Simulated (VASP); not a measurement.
# Cr2CuO4: magnetic orders

Is Cr2CuO4 a ferromagnet or an antiferromagnet at this level? The start is a cell from a database of measured crystal structures.

Program: VASP 6.6.1. Level of theory: PBE, DFT+U (Cr d 3.5 eV, Cu d 6 eV), spin-polarised, from parallel moments; plane waves and PAW (Cr_pv, Cu, O), in the first sound run; inputs show where later runs differ. Results are calculated unless marked as measured.

### 1. The starting structure

The structure is tetragonal, space group I4_1/amd (No. 141). Conventional cell: a = 6.029 Å, b = 6.029 Å, c = 7.780 Å, α = 90.00°, β = 90.00°, γ = 90.00°. Nearest to Cr lie 6 O at 1.99 Å. Nearest to Cu lie 4 O at 1.96 Å. Nearest to O lie 1 Cu at 1.96 Å and 3 Cr at 1.99 Å. Farther neighbours and most contacts between anions are not listed.

Structure file:

```xyz
14
Lattice="-3.0143 3.0143 3.8902 3.0143 -3.0143 3.8902 3.0143 3.0143 -3.8902" Properties=species:S:1:pos:R:3 pbc="T T T"
Cr    0.0000    4.5215    0.9725
Cr    1.5072    3.0143    2.9176
Cr    0.0000    1.5072    0.9725
Cr   -1.5072    3.0143    2.9176
Cu    0.0000    0.0000    3.8902
Cu    3.0143    0.0000    1.9451
O     0.0000    1.7178    2.9467
O     1.2966    0.0000    1.0016
O     3.0143    1.2966   -0.9434
O     4.7321    0.0000    1.0016
O     3.0143   -1.7178    2.8885
O     1.2966    3.0143    0.9434
O     3.0143    1.7178    2.8885
O     1.7178    0.0000    4.8336
```

### 2. Magnetic order, start order ferro

Each run starts from other signs of the moments at the same geometry and cutoff; gentle mixing helps it keep them. Any wave vector in a name is a fraction of the reciprocal vectors of the first cell as typed.

Input file INCAR:

```
SYSTEM = Cr2CuO4
PREC = Normal
ENCUT = 480
EDIFF = 1E-06
NELM = 150
ISMEAR = -1
SIGMA = 0.1
LREAL = .FALSE.
ALGO = Normal
GGA = PE
NBANDS = 81
ISPIN = 2
MAGMOM = 3 3 3 3 1 1 0 0 0 0 0 0 0 0
LDAU = .TRUE.
LDAUTYPE = 2
LDAUL = 2 2 -1
LDAUU = 3.5 6 0
LDAUJ = 0 0 0
LDAUPRINT = 1
LASPH = .TRUE.
LMAXMIX = 4
LORBIT = 11
LWAVE = .FALSE.
LCHARG = .TRUE.
KPAR = 4
AMIX = 0.2
BMIX = 1E-04
AMIX_MAG = 0.8
BMIX_MAG = 1E-04
```

Input file POSCAR:

```
Cr2CuO4
1.0
   -3.0143500000      3.0143500000      3.8901500000
    3.0143500000     -3.0143500000      3.8901500000
    3.0143500000      3.0143500000     -3.8901500000
Cr Cu O
4 2 8
Direct
    0.8750000000      0.1250000000      0.7500000000
    0.8750000000      0.6250000000      0.7500000000
    0.3750000000      0.1250000000      0.2500000000
    0.8750000000      0.1250000000      0.2500000000
    0.5000000000      0.5000000000      0.0000000000
    0.2500000000      0.7500000000      0.5000000000
    0.6636700000      0.3787400000      0.2849300000
    0.1287400000      0.3438100000      0.2150700000
    0.0938100000      0.3787400000      0.7150700000
    0.1287400000      0.9136700000      0.7849300000
    0.0863300000      0.8712600000      0.2150700000
    0.6212600000      0.3363300000      0.7150700000
    0.6561900000      0.8712600000      0.7849300000
    0.6212600000      0.9061900000      0.2849300000
```

Input file KPOINTS:

```
Automatic mesh
0
Gamma
6 6 6
0 0 0
```

Potentials, in the order of the species: Cr_pv, Cu and O (PBE family, release 64).

On the command line:

```
> mpirun -np 4 vasp_std
```

Log:

```text
[banner, memory and clock lines left out]
running    4 mpi-ranks, on    1 nodes
 distrk:  each k-point on    1 cores,    4 groups
 distr:  one band on    1 cores,    1 groups

 POSCAR found type information on POSCAR CrCuO
 POSCAR found :  3 types and      14 ions
 LDA part: xc-table for (Slater+PW92), standard interpolation
 POSCAR, INCAR and KPOINTS ok, starting setup
 FFT: planning ... GRIDC
 FFT: planning ... GRID_SOFT
 FFT: planning ... GRID
 WAVECAR not read
 entering main loop
       N       E                     dE             d eps       ncg     rms          rms(c)
DAV:   1     0.168581933173E+04    0.16858E+04   -0.56173E+04  9848   0.182E+03
DAV:   2     0.195386489600E+03   -0.14904E+04   -0.13713E+04  9880   0.539E+02
DAV:   3    -0.880167947118E+02   -0.28340E+03   -0.25503E+03 10296   0.226E+02
DAV:   4    -0.112950755017E+03   -0.24934E+02   -0.24327E+02 12115   0.710E+01
DAV:   5    -0.114024011682E+03   -0.10733E+01   -0.10705E+01 13088   0.158E+01    0.484E+01
DAV:   6    -0.960245636037E+02    0.17999E+02   -0.46145E+01 13222   0.439E+01    0.304E+01
DAV:   7    -0.949191823910E+02    0.11054E+01   -0.18716E+01 14420   0.587E+01    0.226E+01
DAV:   8    -0.946291843790E+02    0.29000E+00   -0.67396E+00 14808   0.279E+01    0.175E+01
DAV:   9    -0.953012132572E+02   -0.67203E+00   -0.44757E+00 14990   0.275E+01    0.132E+01
DAV:  10    -0.946351787721E+02    0.66603E+00   -0.11364E+00 15256   0.177E+01    0.528E+00
DAV:  11    -0.947673326627E+02   -0.13215E+00   -0.82408E-01 14957   0.785E+00    0.326E+00
DAV:  12    -0.948371576032E+02   -0.69825E-01   -0.95368E-02 14278   0.316E+00    0.370E+00
DAV:  13    -0.946987739160E+02    0.13838E+00   -0.29016E-02 16262   0.356E+00    0.229E+00
DAV:  14    -0.946975433508E+02    0.12306E-02   -0.14763E-02 14366   0.216E+00    0.157E+00
DAV:  15    -0.946993645948E+02   -0.18212E-02   -0.22945E-02 14983   0.206E+00    0.108E+00
DAV:  16    -0.946967729341E+02    0.25917E-02   -0.24483E-02 16037   0.295E+00    0.110E+00
DAV:  17    -0.946969875847E+02   -0.21465E-03   -0.46683E-03 14054   0.581E-01    0.910E-01
DAV:  18    -0.946948373265E+02    0.21503E-02   -0.27186E-03 16037   0.831E-01    0.546E-01
DAV:  19    -0.946959209663E+02   -0.10836E-02   -0.31141E-03 14992   0.128E+00    0.256E-01
DAV:  20    -0.946959969901E+02   -0.76024E-04   -0.15458E-03 14455   0.397E-01    0.172E-01
DAV:  21    -0.946960198892E+02   -0.22899E-04   -0.65122E-04 14180   0.145E-01    0.883E-02
DAV:  22    -0.946960599495E+02   -0.40060E-04   -0.10765E-04 14640   0.213E-01    0.101E-01
DAV:  23    -0.946960295012E+02    0.30448E-04   -0.11264E-04 14680   0.844E-02    0.526E-02
DAV:  24    -0.946960191671E+02    0.10334E-04   -0.63498E-06 10894   0.272E-02    0.204E-02
DAV:  25    -0.946960212463E+02   -0.20792E-05   -0.14467E-06  7619   0.212E-02    0.105E-02
DAV:  26    -0.946960216307E+02   -0.38447E-06   -0.23417E-06  7695   0.979E-03
   1 F= -.94696022E+02 E0= -.94563674E+02  d E =-.264695E+00  mag=    11.5290
```

Wall time 2 min (4 MPI ranks of Intel Xeon 6975P-C (Granite Rapids), shared host); peak memory 2 GiB; 7.5 min of CPU time.

Lines that name or quote the potential files are left out of all logs, and their timing lines are given in words.

OUTCAR, selected parts (step 2):

```text
ion  position               nearest neighbor table
   1  0.875  0.125  0.750-   9 1.99  13 1.99   8 1.99  14 1.99  10 1.99  12 1.99   2 2.89   4 2.89
                             4 2.89   2 2.89   3 3.01   3 3.01
   2  0.875  0.625  0.750-  10 1.99  12 1.99   7 1.99  11 1.99   9 1.99  13 1.99   1 2.89   3 2.89
                             1 2.89   3 2.89   4 3.01   4 3.01
   3  0.375  0.125  0.250-   7 1.99  11 1.99  10 1.99   8 1.99  12 1.99  14 1.99   2 2.89   4 2.89
                             4 2.89   2 2.89   1 3.01   1 3.01
   4  0.875  0.125  0.250-   8 1.99  14 1.99  13 1.99   9 1.99   7 1.99  11 1.99   1 2.89   3 2.89
                             1 2.89   3 2.89   2 3.01   2 3.01
   5  0.500  0.500  0.000-   7 1.96   9 1.96  12 1.96  14 1.96
   6  0.250  0.750  0.500-   8 1.96  10 1.96  11 1.96  13 1.96
   7  0.664  0.379  0.285-   5 1.96   3 1.99   4 1.99   2 1.99
   8  0.129  0.344  0.215-   6 1.96   4 1.99   1 1.99   3 1.99
   9  0.094  0.379  0.715-   5 1.96   1 1.99   4 1.99   2 1.99
  10  0.129  0.914  0.785-   6 1.96   2 1.99   3 1.99   1 1.99
  11  0.086  0.871  0.215-   6 1.96   3 1.99   4 1.99   2 1.99
  12  0.621  0.336  0.715-   5 1.96   2 1.99   3 1.99   1 1.99
  13  0.656  0.871  0.785-   6 1.96   1 1.99   4 1.99   2 1.99
  14  0.621  0.906  0.285-   5 1.96   4 1.99   1 1.99   3 1.99

  LATTYP: Found a body centered tetragonal cell.
 ALAT       =     6.0287000000
 C/A-ratio  =     1.2905435666

 Subroutine GETGRP returns: Found 16 space group operations
 (whereof  8 operations were pure point group operations)

The static configuration has the point symmetry D_2d.
 The point group associated with its full space group is D_4h.

 Found     30 irreducible k-points:

   k-points           NKPTS =     30   k-points in BZ     NKDIM =     30   number of bands    NBANDS=     81

   dimension x,y,z NGX =    32 NGY =   32 NGZ =   32
   dimension x,y,z NGXF=    64 NGYF=   64 NGZF=   64

   ENCUT  =  480.0 eV  35.28 Ry    5.94 a.u.  10.31 10.31 10.31*2*pi/ulx,y,z

   NELECT =     118.0000    total number of electrons

 k-points in reciprocal lattice and weights: Automatic mesh
   0.00000000  0.00000000  0.00000000       0.005
   0.16666667  0.00000000  0.00000000       0.037
   0.33333333  0.00000000 -0.00000000       0.037
   0.50000000  0.00000000  0.00000000       0.019
   0.16666667  0.16666667  0.00000000       0.037
   0.33333333  0.16666667  0.00000000       0.074
   0.50000000  0.16666667 -0.00000000       0.074
  -0.33333333  0.16666667  0.00000000       0.074
  -0.16666667  0.16666667  0.00000000       0.019
[...]
-0.33333333 -0.33333333  0.33333333       0.009
   0.50000000  0.50000000  0.50000000       0.005

atom =   1  type =  1  l = 2

 onsite density matrix

spin component  1

  0.3327 -0.0000  0.0000 -0.0503  0.0000
 -0.0000  0.9051  0.0523  0.0000 -0.0031
  0.0000  0.0523  0.3461 -0.0000 -0.0285
 -0.0503  0.0000 -0.0000  0.9242 -0.0000
  0.0000 -0.0031 -0.0285 -0.0000  0.9332

spin component  2

  0.2296  0.0000  0.0000  0.0016 -0.0000
  0.0000  0.0621 -0.0241 -0.0000  0.0014
  0.0000 -0.0241  0.2283  0.0000  0.0153
  0.0016 -0.0000  0.0000  0.0527 -0.0000
 -0.0000  0.0014  0.0153 -0.0000  0.0529

 occupancies and eigenvectors

  o =  0.0502  v =  0.0000  0.0000  0.0000  0.0000  0.0000  0.0000 -0.3708 -0.1291 -0.0000  0.9197      0.0000  0.0000  0.0000  0.0000  0.0000  0.0000  0.0000  0.0000  0.0000  0.0000
  o =  0.0527  v =  0.0000  0.0000  0.0000  0.0000  0.0000 -0.0090  0.0000 -0.0000  1.0000  0.0000      0.0000  0.0000  0.0000  0.0000  0.0000  0.0000  0.0000  0.0000  0.0000  0.0000
  o =  0.0601  v =  0.0000  0.0000  0.0000  0.0000  0.0000  0.0000  0.9183  0.0968 -0.0000  0.3838      0.0000  0.0000  0.0000  0.0000  0.0000  0.0000  0.0000  0.0000  0.0000  0.0000
  o =  0.2296  v =  0.0000  0.0000  0.0000  0.0000  0.0000 -1.0000 -0.0000  0.0000 -0.0090  0.0000      0.0000  0.0000  0.0000  0.0000  0.0000  0.0000  0.0000  0.0000  0.0000  0.0000
  o =  0.2330  v =  0.0000  0.0000  0.0000  0.0000  0.0000 -0.0000  0.1386 -0.9869 -0.0000 -0.0827      0.0000  0.0000  0.0000  0.0000  0.0000  0.0000  0.0000  0.0000  0.0000  0.0000
  o =  0.3284  v = -0.9965  0.0000  0.0000 -0.0842  0.0000  0.0000  0.0000  0.0000  0.0000  0.0000      0.0000  0.0000  0.0000  0.0000  0.0000  0.0000  0.0000  0.0000  0.0000  0.0000
  o =  0.3399  v =  0.0000 -0.0918  0.9947  0.0000  0.0473  0.0000  0.0000  0.0000  0.0000  0.0000      0.0000  0.0000  0.0000  0.0000  0.0000  0.0000  0.0000  0.0000  0.0000  0.0000
  o =  0.9087  v =  0.0000  0.9734  0.0797  0.0000  0.2147  0.0000  0.0000  0.0000  0.0000  0.0000      0.0000  0.0000  0.0000  0.0000  0.0000  0.0000  0.0000  0.0000  0.0000  0.0000
  o =  0.9284  v =  0.0842  0.0000  0.0000 -0.9965  0.0000  0.0000  0.0000  0.0000  0.0000  0.0000      0.0000  0.0000  0.0000  0.0000  0.0000  0.0000  0.0000  0.0000  0.0000  0.0000
  o =  0.9358  v =  0.0000  0.2098  0.0657 -0.0000 -0.9755  0.0000  0.0000  0.0000  0.0000  0.0000      0.0000  0.0000  0.0000  0.0000  0.0000  0.0000  0.0000  0.0000  0.0000  0.0000

atom =   2  type =  1  l = 2

 onsite density matrix

spin component  1

  0.3327  0.0503 -0.0000  0.0000  0.0000
  0.0503  0.9242 -0.0000 -0.0000 -0.0000
 -0.0000 -0.0000  0.3461 -0.0523  0.0285
  0.0000 -0.0000 -0.0523  0.9051 -0.0031
  0.0000 -0.0000  0.0285 -0.0031  0.9332

spin component  2

  0.2296 -0.0016 -0.0000 -0.0000 -0.0000
 -0.0016  0.0527 -0.0000  0.0000  0.0000
 -0.0000 -0.0000  0.2283  0.0241 -0.0153
 -0.0000  0.0000  0.0241  0.0621  0.0014
 -0.0000  0.0000 -0.0153  0.0014  0.0529

 occupancies and eigenvectors

  o =  0.0502  v =  0.0000  0.0000  0.0000  0.0000  0.0000  0.0000 -0.0000  0.1291 -0.3708  0.9197      0.0000  0.0000  0.0000  0.0000  0.0000  0.0000  0.0000  0.0000  0.0000  0.0000
  o =  0.0527  v =  0.0000  0.0000  0.0000  0.0000  0.0000  0.0090  1.0000  0.0000  0.0000  0.0000      0.0000  0.0000  0.0000  0.0000  0.0000  0.0000  0.0000  0.0000  0.0000  0.0000
  o =  0.0601  v =  0.0000  0.0000  0.0000  0.0000  0.0000  0.0000  0.0000  0.0968 -0.9183 -0.3838      0.0000  0.0000  0.0000  0.0000  0.0000  0.0000  0.0000  0.0000  0.0000  0.0000
  o =  0.2296  v =  0.0000  0.0000  0.0000  0.0000  0.0000 -1.0000  0.0090  0.0000  0.0000  0.0000      0.0000  0.0000  0.0000  0.0000  0.0000  0.0000  0.0000  0.0000  0.0000  0.0000
  o =  0.2330  v =  0.0000  0.0000  0.0000  0.0000  0.0000  0.0000 -0.0000  0.9869  0.1386 -0.0827      0.0000  0.0000  0.0000  0.0000  0.0000  0.0000  0.0000  0.0000  0.0000  0.0000
  o =  0.3284  v = -0.9965  0.0842 -0.0000  0.0000  0.0000  0.0000  0.0000  0.0000  0.0000  0.0000      0.0000  0.0000  0.0000  0.0000  0.0000  0.0000  0.0000  0.0000  0.0000  0.0000
[...]
o =  0.9672  v =  0.0000  0.0000  0.0000  0.0000  0.0000  0.0000  0.0000  1.0000 -0.0000  0.0000      0.0000  0.0000  0.0000  0.0000  0.0000  0.0000  0.0000  0.0000  0.0000  0.0000
  o =  0.9681  v =  0.0000  0.0000  1.0000  0.0000 -0.0000  0.0000  0.0000  0.0000  0.0000  0.0000      0.0000  0.0000  0.0000  0.0000  0.0000  0.0000  0.0000  0.0000  0.0000  0.0000
  o =  0.9704  v =  1.0000  0.0000  0.0000  0.0000  0.0000  0.0000  0.0000  0.0000  0.0000  0.0000      0.0000  0.0000  0.0000  0.0000  0.0000  0.0000  0.0000  0.0000  0.0000  0.0000
  o =  0.9724  v =  0.0000  0.0000  0.0000  0.0000  0.0000  1.0000  0.0000  0.0000  0.0000  0.0000      0.0000  0.0000  0.0000  0.0000  0.0000  0.0000  0.0000  0.0000  0.0000  0.0000
  o =  0.9763  v =  0.0000  0.0000  0.0000  0.0000  0.0000  0.0000 -0.8933  0.0000 -0.4495 -0.0000      0.0000  0.0000  0.0000  0.0000  0.0000  0.0000  0.0000  0.0000  0.0000  0.0000
  o =  0.9763  v =  0.0000  0.0000  0.0000  0.0000  0.0000  0.0000  0.4495 -0.0000 -0.8933  0.0000      0.0000  0.0000  0.0000  0.0000  0.0000  0.0000  0.0000  0.0000  0.0000  0.0000

 average (electrostatic) potential at core
       1 -70.7413       2 -70.7413       3 -70.7413       4 -70.7413       5 -63.2943
       6 -63.2943       7 -69.4999       8 -69.4999       9 -69.4999      10 -69.4999
      11 -69.4999      12 -69.4999      13 -69.4999      14 -69.4999

 E-fermi :   5.3788

 spin component 1
 k-point     1 :       0.0000    0.0000    0.0000
  band No.  band energies     occupation
    ...
     62       4.7592      0.99797
     63       4.9418      0.98752
     64       4.9459      0.98699
     65       4.9459      0.98699
     66       5.2329      0.81152
     67       8.9448      0.00000
     68       8.9448      0.00000
     69       9.1528      0.00000
     70       9.2476      0.00000
     71       9.2476      0.00000
    ...

 k-point     2 :       0.1667    0.0000    0.0000
  band No.  band energies     occupation
    ...
     62       4.7134      0.99871
     63       4.8891      0.99259
     64       4.9837      0.98113
     65       5.0548      0.96233
     66       5.3152      0.65405
     67       8.8714      0.00000
     68       8.9102      0.00000
     69       9.0837      0.00000
     70       9.1818      0.00000
     71       9.1912      0.00000
    ...

 k-point     3 :       0.3333    0.0000   -0.0000
  band No.  band energies     occupation
    ...
     61       4.7207      0.99862
     62       4.7406      0.99831
     63       4.9561      0.98561
     64       5.0211      0.97282
     65       5.0445      0.96590
     66       5.4389      0.35419
     67       8.7313      0.00000
     68       8.8393      0.00000
     69       8.9336      0.00000
     70       8.9699      0.00000
    ...

 k-point     4 :       0.5000    0.0000    0.0000
  band No.  band energies     occupation
    ...
     61       4.7579      0.99799
     62       4.8372      0.99558
     63       4.9858      0.98075
     64       4.9995      0.97797
     65       5.0053      0.97669
     66       5.4884      0.25061
     67       8.6735      0.00000
     68       8.8137      0.00000
     69       8.8507      0.00000
     70       8.8909      0.00000
    ...

 k-point     5 :       0.1667    0.1667    0.0000
  band No.  band energies     occupation
    ...
     62       4.7492      0.99816
     63       4.8800      0.99323
     64       5.0016      0.97753
     65       5.2352      0.80785
     66       5.3668      0.52999
     67       8.7394      0.00000
     68       8.8768      0.00000
     69       9.0141      0.00000
     70       9.0681      0.00000
     71       9.1077      0.00000
    ...

 k-point     6 :       0.3333    0.1667    0.0000
  band No.  band energies     occupation
    ...
     61       4.7405      0.99831
     62       4.7936      0.99714
     63       4.8870      0.99274
     64       5.0893      0.94762
     65       5.3203      0.64240
     66       5.4587      0.31033
     67       8.6032      0.00000
     68       8.8057      0.00000
     69       8.8848      0.00000
     70       8.9139      0.00000
    ...

  Total        7.8008194      7.8008194      7.6175647      0.0000000      0.0000000      0.0000000
  in kB       88.3969154     88.3969154     86.3203200      0.0000000      0.0000000      0.0000000
  external PRESSURE =      87.7047169 kB  Pullay stress =       0.0000000 kB

  energy-cutoff  :      480.00
  volume of cell :      141.39
      direct lattice vectors                 reciprocal lattice vectors
    -3.014350000  3.014350000  3.890150000     0.000000000  0.165873240  0.128529748
     3.014350000 -3.014350000  3.890150000     0.165873240  0.000000000  0.128529748
     3.014350000  3.014350000 -3.890150000     0.165873240  0.165873240  0.000000000

 POSITION                                       TOTAL-FORCE (eV/Angst)
 -----------------------------------------------------------------------------------
      0.00000      4.52152      0.97254        -0.000000      0.000000     -0.000000
      1.50717      3.01435      2.91761        -0.000000      0.000000     -0.000000
      0.00000      1.50717      0.97254        -0.000000      0.000000     -0.000000
     -1.50717      3.01435      2.91761        -0.000000      0.000000     -0.000000
      0.00000      0.00000      3.89015        -0.000000      0.000000     -0.000000
      3.01435      0.00000      1.94508        -0.000000      0.000000     -0.000000
      0.00000      1.71776      2.94671        -0.000000     -0.009108     -0.121303
      1.29659      0.00000      1.00164         0.009108      0.000000     -0.121303
      3.01435      1.29659     -0.94344         0.000000      0.009108     -0.121303
      4.73211      0.00000      1.00164        -0.009108     -0.000000     -0.121303
      3.01435     -1.71776      2.88851         0.000000      0.009108      0.121303
      1.29659      3.01435      0.94344         0.009108      0.000000      0.121303
      3.01435      1.71776      2.88851        -0.000000     -0.009108      0.121303
      1.71776      0.00000      4.83359        -0.009108     -0.000000      0.121303
 -----------------------------------------------------------------------------------
    total drift:                               -0.000000      0.000000      0.000000

  FREE ENERGIE OF THE ION-ELECTRON SYSTEM (eV)
  ---------------------------------------------------
  free  energy   TOTEN  =       -94.6960216307 eV

  energy  without entropy=      -94.4313264022  energy(sigma->0) =      -94.56367402

 total charge
# of ion       s       p       d       tot
------------------------------------------
    1        0.313   6.370   4.034  10.717
    2        0.313   6.370   4.034  10.717
    3        0.313   6.370   4.034  10.717
    4        0.313   6.370   4.034  10.717
    5        0.319   0.357   9.332  10.007
    6        0.319   0.357   9.332  10.007
    7        1.563   3.490   0.000   5.053
    8        1.563   3.490   0.000   5.053
    9        1.563   3.490   0.000   5.053
   10        1.563   3.490   0.000   5.053
   11        1.563   3.490   0.000   5.053
   12        1.563   3.490   0.000   5.053
   13        1.563   3.490   0.000   5.053
   14        1.563   3.490   0.000   5.053
--------------------------------------------------
tot         14.393  54.113  34.802 103.308

 magnetization (x)
# of ion       s       p       d       tot
------------------------------------------
    1        0.028   0.027   2.810   2.865
    2        0.028   0.027   2.810   2.865
    3        0.028   0.027   2.810   2.865
    4        0.028   0.027   2.810   2.865
    5        0.010   0.007   0.081   0.098
    6        0.010   0.007   0.081   0.098
    7       -0.002  -0.051   0.000  -0.053
    8       -0.002  -0.051   0.000  -0.053
    9       -0.002  -0.051   0.000  -0.053
   10       -0.002  -0.051   0.000  -0.053
   11       -0.002  -0.051   0.000  -0.053
   12       -0.002  -0.051   0.000  -0.053
   13       -0.002  -0.051   0.000  -0.053
   14       -0.002  -0.051   0.000  -0.053
--------------------------------------------------
tot          0.112  -0.284  11.402  11.230

[... 6 further parts left out ...]
```

The magnetic state follows from one typed start and may not be the lowest.

Numbers from this step:

* electronic cycles: 26
* electrons: 118
* free energy (TOTEN): -94.6960 eV
* energy at zero smearing: -94.5637 eV
* Fermi energy: 5.379 eV
* moment of the cell, from the last line of the log: 11.53 μB
* metallic: yes

Spin moment in the PAW sphere by atom:

| atom | spin moment in the PAW sphere (μB) |
| --- | --- |
| Cr1 | 2.87 |
| Cr2 | 2.87 |
| Cr3 | 2.87 |
| Cr4 | 2.87 |
| Cu5 | 0.10 |
| Cu6 | 0.10 |
| O7 | -0.05 |
| O8 | -0.05 |
| O9 | -0.05 |
| O10 | -0.05 |
| O11 | -0.05 |
| O12 | -0.05 |
| O13 | -0.05 |
| O14 | -0.05 |

(Part 1 of 3 ends here.)

[Lines on the potential files, build, host, timing and source positions are cut from VASP's logs without a mark.]

[Logs are printed without paths, hosts, clocks, repeated set-up lines and the standing remarks that a program may print on its own settings, such as how far it seeks lower states.]

[Hosts, paths, dates, database ids (printed as entryN), source tags and the programs' standing remarks are cut or masked in the printed files.]

[Runs that stopped without an error message from VASP are left out.]

[In band tables of VASP the shares of atoms and orbitals are scaled to a sum of 1 inside the atoms' spheres.]
